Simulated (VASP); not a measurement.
# P2W (Cmc2_1) in VASP: single point with r2SCAN

Aim: the single point of P2W with r2SCAN.

All numbers are computed with VASP 6.6.1; they aren't measurements. Logs are shortened: lines on timing, memory, paths and dates and some standing lists are left out, and cuts for length are marked.

## (1) The cell of the first run

The structure is orthorhombic, space group Cmc2_1 (No. 36). The conventional cell has a = 3.183 Å, b = 11.170 Å, c = 4.991 Å, α = 90.00°, β = 90.00°, γ = 90.00°. Within 3.0 Å of P (site symmetry m) lie 3 P at 2.16 to 2.93 Å and 4 W at 2.48 to 2.50 Å. Within 2.9 Å of P (site symmetry m) lie 1 P at 2.16 Å and 3 W at 2.50 to 2.51 Å. Within 3.3 Å of W (site symmetry m) lie 7 P at 2.48 to 2.51 Å and 4 W at 3.18 to 3.25 Å.

## (2) Single point, r2SCAN

Contents of POSCAR:

```
P2W
1.0
    1.5913083439     -5.5849249083      0.0000000000
    1.5913083439      5.5849249083      0.0000000000
    0.0000000000      0.0000000000      4.9911119797
P W
4 2
Direct
    0.5691477589      0.4308522411      0.1174087809
    0.4308522411      0.5691477589      0.6174087809
    0.7005705821      0.2994294179      0.8005020208
    0.2994294179      0.7005705821      0.3005020208
    0.9066877104      0.0933122896     -0.0009108018
    0.0933122896      0.9066877104      0.4990891982
```

Contents of INCAR.step1:

```
ALGO = Normal
EDIFF = 1E-4
ENCUT = 520
GGA = PE
ISMEAR = 0
LASPH = True
LCHARG = False
LREAL = False
LWAVE = True
NBANDS = 33
NELM = 60
PREC = Accurate
SIGMA = 0.1
```

Contents of INCAR.step2:

```
ALGO = Normal
EDIFF = 1E-6
ENCUT = 520
ISIF = 2
ISMEAR = 0
ISTART = 1
LASPH = True
LCHARG = False
LMIXTAU = True
LREAL = False
LWAVE = False
METAGGA = R2SCAN
NBANDS = 33
NELM = 60
PREC = Accurate
SIGMA = 0.1
```

Contents of KPOINTS:

```
k-points
0
Gamma
  12 12 8
```

Potentials or basis: VASP PAW PBE potentials, release 64 (P, W_sv).

Started as:

```bash
cat potpaw_PBE.64/P/POTCAR potpaw_PBE.64/W_sv/POTCAR > POTCAR
cp INCAR.step1 INCAR
mpirun -np 1 vasp_std > vasp.out
cp INCAR.step2 INCAR
mpirun -np 1 vasp_std > vasp.out
```

OUTCAR:

```text
EDIFF = 1E-6
   ENCUT = 520
   ISIF = 2
   ISMEAR = 0
   ISTART = 1
   LASPH = True
   LREAL = False
   METAGGA = R2SCAN
   NELM = 60
   PREC = Accurate

 ion  position               nearest neighbor table
   1  0.569  0.431  0.117-   3 2.16   5 2.48   5 2.48   6 2.50   6 2.50   2 2.93   2 2.93
   2  0.431  0.569  0.617-   4 2.16   6 2.48   6 2.48   5 2.50   5 2.50   1 2.93   1 2.93
   3  0.701  0.299  0.801-   1 2.16   6 2.50   6 2.50   5 2.51
   4  0.299  0.701  0.301-   2 2.16   5 2.50   5 2.50   6 2.51
   5  0.907  0.093  0.999-   1 2.48   1 2.48   4 2.50   4 2.50   2 2.50   2 2.50   3 2.51   6 3.25
                             6 3.25
   6  0.093  0.907  0.499-   2 2.48   2 2.48   3 2.50   3 2.50   1 2.50   1 2.50   4 2.51   5 3.25
                             5 3.25

  LATTYP: Found a base centered orthorhombic cell.
 ALAT       =     3.1826166878
 B/A-ratio  =     3.5096434514
 C/A-ratio  =     1.5682416292

  Lattice vectors:

 A1 = (   1.5913083439,  -5.5849249083,   0.0000000000)
 A2 = (   1.5913083439,   5.5849249083,   0.0000000000)
 A3 = (   0.0000000000,   0.0000000000,   4.9911119797)

Analysis of symmetry for initial positions (statically):
=====================================================================
 Subroutine PRICEL returns:
 Original cell was already a primitive cell.

 Routine SETGRP: Setting up the symmetry group for a
 base centered orthorhombic supercell.

 Subroutine GETGRP returns: Found  4 space group operations
 (whereof  2 operations were pure point group operations)
 out of a pool of  8 trial point group operations.

The static configuration has the point symmetry C_1h.
 The point group associated with its full space group is C_2v.

Analysis of symmetry for dynamics (positions and initial velocities):
=====================================================================
 Subroutine PRICEL returns:
 Original cell was already a primitive cell.

 Routine SETGRP: Setting up the symmetry group for a
 base centered orthorhombic supercell.

 Subroutine GETGRP returns: Found  4 space group operations
 (whereof  2 operations were pure point group operations)
 out of a pool of  8 trial point group operations.

The dynamic configuration has the point symmetry C_1h.
 The point group associated with its full space group is C_2v.

 Subroutine INISYM returns: Found  4 space group operations
 (whereof  2 operations are pure point group operations),
 and found     1 'primitive' translations

----------------------------------------------------------------------------------------

                                     Primitive cell

  volume of cell :      88.7154

  direct lattice vectors                    reciprocal lattice vectors
     1.591308344 -5.584924908  0.000000000     0.314206861 -0.089526718  0.000000000
     1.591308344  5.584924908  0.000000000     0.314206861  0.089526718  0.000000000
     0.000000000  0.000000000  4.991111980     0.000000000  0.000000000  0.200356154

  length of vectors
     5.807206598  5.807206598  4.991111980     0.326712389  0.326712389  0.200356154

  position of ions in fractional coordinates (direct lattice)
     0.569147759  0.430852241  0.117408781
     0.430852241  0.569147759  0.617408781
     0.700570582  0.299429418  0.800502021
     0.299429418  0.700570582  0.300502021
     0.906687710  0.093312290  0.999089198
     0.093312290  0.906687710  0.499089198

  ion indices of the primitive-cell ions
   primitive index   ion index
                 1           1
                 2           2
                 3           3
                 4           4
                 5           5
                 6           6

----------------------------------------------------------------------------------------

 KPOINTS: k-points

Automatic generation of k-mesh.
 Grid dimensions read from file:
 generate k-points for:   12   12    8

 Generating k-lattice:

  Cartesian coordinates                     Fractional coordinates (reciprocal lattice)
     0.026183905 -0.007460560  0.000000000     0.083333333  0.000000000  0.000000000
     0.026183905  0.007460560  0.000000000     0.000000000  0.083333333  0.000000000
     0.000000000  0.000000000  0.025044519     0.000000000  0.000000000  0.125000000

  Length of vectors
     0.027226032  0.027226032  0.025044519

  Shift w.r.t. Gamma in fractional coordinates (k-lattice)
     0.000000000  0.000000000  0.000000000

 Subroutine IBZKPT returns following result:
 ===========================================

 Found    215 irreducible k-points:

 Following reciprocal coordinates:
            Coordinates               Weight
  0.000000  0.000000  0.000000      1.000000
  0.083333 -0.000000  0.000000      4.000000
  0.166667  0.000000  0.000000      4.000000
  0.250000  0.000000  0.000000      4.000000
  0.333333 -0.000000  0.000000      4.000000
  0.416667  0.000000  0.000000      4.000000
[... 16 lines left out ...]
  0.500000  0.166667  0.000000      4.000000
 -0.416667  0.166667  0.000000      4.000000
 [... further k-points ...]
   k-points           NKPTS =    215   k-points in BZ     NKDIM =    215   number of bands    NBANDS=     33
   number of dos      NEDOS =    301   number of ions     NIONS =      6
   total plane-waves  NPLWV =  92160
   dimension x,y,z NGX =    48 NGY =   48 NGZ =   40
   dimension x,y,z NGXF=    96 NGYF=   96 NGZF=   80
   ions per type =               4   2
   NGX,Y,Z   is equivalent  to a cutoff of  13.74, 13.74, 13.32 a.u.
   NGXF,Y,Z  is equivalent  to a cutoff of  27.48, 27.48, 26.65 a.u.
 SYSTEM =  unknown system
   PREC   = accura    normal or accurate (medium, high low for compatibility)
   ISTART =      1    job   : 0-new  1-cont  2-samecut
   ICHARG =      0    charge: 1-file 2-atom 10-const
   ISPIN  =      1    spin polarized calculation?
   LNONCOLLINEAR =      F non collinear calculations
   LSORBIT =      F    spin-orbit coupling
   LASPH  =      T    aspherical Exc in radial PAW
   ENCUT  =  520.0 eV  38.22 Ry    6.18 a.u.  10.80 10.80  9.28*2*pi/ulx,y,z
   NELM   =     60;   NELMIN=  2; NELMDL=  0     # of ELM steps
   EDIFF  = 0.1E-05   stopping-criterion for ELM
   LREAL  =      F    real-space projection
   EDIFFG = 0.1E-04   stopping-criterion for IOM
   NSW    =      0    number of steps for IOM
   IBRION =     -1    ionic relax: 0-MD 1-quasi-New 2-CG
   NFREE  =      0    steps in history (QN), initial steepest desc. (CG)
   ISIF   =      2    stress and relaxation
   ISYM   =      2    0-nonsym 1-usesym 2-fastsym
   POTIM  = 0.5000    time-step for ionic-motion
   TEBEG  =    0.0;   TEEND  =   0.0 temperature during run
   PSTRESS=    0.0 pullay stress
   NELECT =      48.0000    total number of electrons
   NUPDOWN=      -1.0000    fix difference up-down
   EMIN   =  10.00;   EMAX   =-10.00  energy-range for DOS
   EFERMI =   0.00;   METHOD = LEGACY
   ISMEAR =     0;   SIGMA  =   0.10  broadening in eV -4-tet -1-fermi 0-gaus
   EFERMI_NEDOS =   21; number of points for ismear=-14 and -15
   IALGO  =     38    algorithm
   IMIX   =      4    mixing-type and parameters
     AMIX     =   0.40;   BMIX     =  1.00
     AMIX_MAG =   1.60;   BMIX_MAG =  1.00
  volume/ion in A,a.u.               =      14.79        99.78
  Fermi-wavevector in a.u.,A,eV,Ry     =   1.333999  2.520893 24.212302  1.779554
  Thomas-Fermi vector in A             =   2.462814
   LORBIT       =      0    0 simple, 1 ext, 2 COOP (PROOUT), +10 PAW based schemes
   METAGGA = R2SCAN    functional components
   LHFCALC =     F    Hartree Fock is set to
   AEXX    =    0.0000 exact exchange contribution
   IVDW    =     0    specifies the selected vdW correction
   LEPSILON=     F    determine dielectric tensor
   LRPA    =     F    only Hartree local field effects (RPA)
 non-spin polarized calculation
 Gauss-broadening in eV      SIGMA  =   0.10
  energy-cutoff  :      520.00
  volume of cell :       88.72
 maximum number of plane-waves:      2408
 NGX is ok and might be reduce to    48
   NGX = 21   NGY = 21   NGZ = 19

 number of electron      48.0000000 magnetization

 Free energy of the ion-electron system (eV)
  ---------------------------------------------------
  ext. energy  EPLUGINS =         0.00000000
  ---------------------------------------------------
  free energy    TOTEN  =      -141.03308278 eV

  energy without entropy =     -141.02820062  energy(sigma->0) =     -141.03064170

 E-fermi :  10.3826     XC(G=0): -12.9509

 val. band max:       10.3751924283   @ k =   0.4167   0.4167   0.0000
 cond. band min:      10.3921066825   @ k =   0.4167   0.0000   0.1250
 fundamental gap:      0.0169142542
 Fermi energy:        10.3825546916

 k-point     1 :       0.0000    0.0000    0.0000
  band No.  band energies     occupation
      1     -65.6808      2.00000
      2     -65.6735      2.00000
      3     -29.3729      2.00000
      4     -29.3539      2.00000
      5     -29.3280      2.00000
      6     -29.2765      2.00000
[... 25 lines left out ...]
     32      15.8421      0.00000
     33      16.2278      0.00000

 k-point     2 :       0.0833   -0.0000    0.0000
  band No.  band energies     occupation
      1     -65.6801      2.00000
      2     -65.6729      2.00000
      3     -29.3909      2.00000
      4     -29.3709      2.00000
      5     -29.3255      2.00000
      6     -29.2741      2.00000
[... 25 lines left out ...]
     32      15.4889      0.00000
     33      16.1909      0.00000

 k-point     3 :       0.1667    0.0000    0.0000
  band No.  band energies     occupation
      1     -65.6783      2.00000
      2     -65.6711      2.00000
      3     -29.4396      2.00000
      4     -29.4171      2.00000
      5     -29.3187      2.00000
      6     -29.2676      2.00000
[... 25 lines left out ...]
     32      15.3364      0.00000
     33      15.8659      0.00000

 k-point     4 :       0.2500    0.0000    0.0000
  band No.  band energies     occupation
      1     -65.6758      2.00000
      2     -65.6686      2.00000
      3     -29.5054      2.00000
      4     -29.4796      2.00000
      5     -29.3095      2.00000
      6     -29.2588      2.00000
[... 25 lines left out ...]
     32      14.6584      0.00000
     33      15.8730      0.00000

 k-point     5 :       0.3333   -0.0000    0.0000
  band No.  band energies     occupation
      1     -65.6732      2.00000
      2     -65.6662      2.00000
      3     -29.5704      2.00000
      4     -29.5415      2.00000
      5     -29.3002      2.00000
      6     -29.2500      2.00000
[... 604 lines left out ...]
 k-point    22 :       0.4167    0.1667    0.0000
  band No.  band energies     occupation
      1     -65.6714      2.00000
      2     -65.6644      2.00000
      3     -29.6176      2.00000
      4     -29.5864      2.00000
      5     -29.2930      2.00000
      6     -29.2429      2.00000
[... 25 lines left out ...]
     32      15.3674      0.00000
     33      15.5637      0.00000

 k-point    23 :       0.5000    0.1667    0.0000
  band No.  band energies     occupation
      1     -65.6732      2.00000
      2     -65.6662      2.00000
      3     -29.5705      2.00000
      4     -29.5414      2.00000
      5     -29.2995      2.00000
      6     -29.2486      2.00000
[... 25 lines left out ...]
     32      15.0445      0.00000
     33      15.9708      0.00000

 k-point    24 :      -0.4167    0.1667    0.0000
  band No.  band energies     occupation
      1     -65.6758      2.00000
      2     -65.6686      2.00000
      3     -29.5056      2.00000
      4     -29.4795      2.00000
      5     -29.3085      2.00000
      6     -29.2569      2.00000
[... 25 lines left out ...]
     32      15.0368      0.00000
     33      16.2124      0.00000

 [... further k-points ...]

------------------------ aborting loop because EDIFF is reached ----------------------------------------

  FORCE on cell =-STRESS in cart. coord.  units (eV):
  Direction    XX          YY          ZZ          XY          YZ          ZX
  --------------------------------------------------------------------------------------
  -------------------------------------------------------------------------------------
  Total        0.0895243     -0.1683583     -0.1547092      0.0000000      0.0000000      0.0000000
  in kB        1.6167867     -3.0405078     -2.7940092      0.0000000      0.0000000      0.0000000
  external PRESSURE =      -1.4059101 kB  Pullay stress =       0.0000000 kB

 VOLUME and BASIS-vectors are now :
 -----------------------------------------------------------------------------
  energy-cutoff  :      520.00
  volume of cell :       88.72
      direct lattice vectors                 reciprocal lattice vectors
     1.591308344 -5.584924908  0.000000000     0.314206861 -0.089526718  0.000000000
     1.591308344  5.584924908  0.000000000     0.314206861  0.089526718  0.000000000
     0.000000000  0.000000000  4.991111980     0.000000000  0.000000000  0.200356154

 POSITION                                       TOTAL-FORCE (eV/Angst)
 -----------------------------------------------------------------------------------
      1.59131     -0.77237      0.58600         0.000000     -0.055895     -0.058501
      1.59131      0.77237      3.08156         0.000000      0.055895     -0.058501
      1.59131     -2.24034      3.99540         0.000000      0.062862      0.058938
      1.59131      2.24034      1.49984         0.000000     -0.062862      0.058938
      1.59131     -4.54264      4.98657         0.000000      0.020239     -0.000436
      1.59131      4.54264      2.49101         0.000000     -0.020239     -0.000436
 -----------------------------------------------------------------------------------
    total drift:                                0.000000      0.000000     -0.000126

  FREE ENERGIE OF THE ION-ELECTRON SYSTEM (eV)
  ---------------------------------------------------
  free  energy   TOTEN  =      -141.0330827806 eV

  energy  without entropy=     -141.0282006166  energy(sigma->0) =     -141.03064170
```

Wall time 84 min (1 thread of Oxide Virtual Turin-like, shared host); peak memory 0.64 GiB.

Results:

```
Free energy            : -141.0331 eV
Pressure               : -0.1 GPa
Largest force          : 0.086 eV/Å
Band gap on the k mesh : zero (bands 24 and 25 overlap by 0.61 eV)
```

Forces on the atoms (eV/Å):
```
P    0.000 -0.056 -0.059
P    0.000  0.056 -0.059
P    0.000  0.063  0.059
P    0.000 -0.063  0.059
W    0.000  0.020  0.000
W    0.000 -0.020  0.000
```

Caveat: the PAW data sets were made with another functional, which shifts forces and pressure a little; spin-orbit coupling is left out, which moves the levels of the heavy elements.
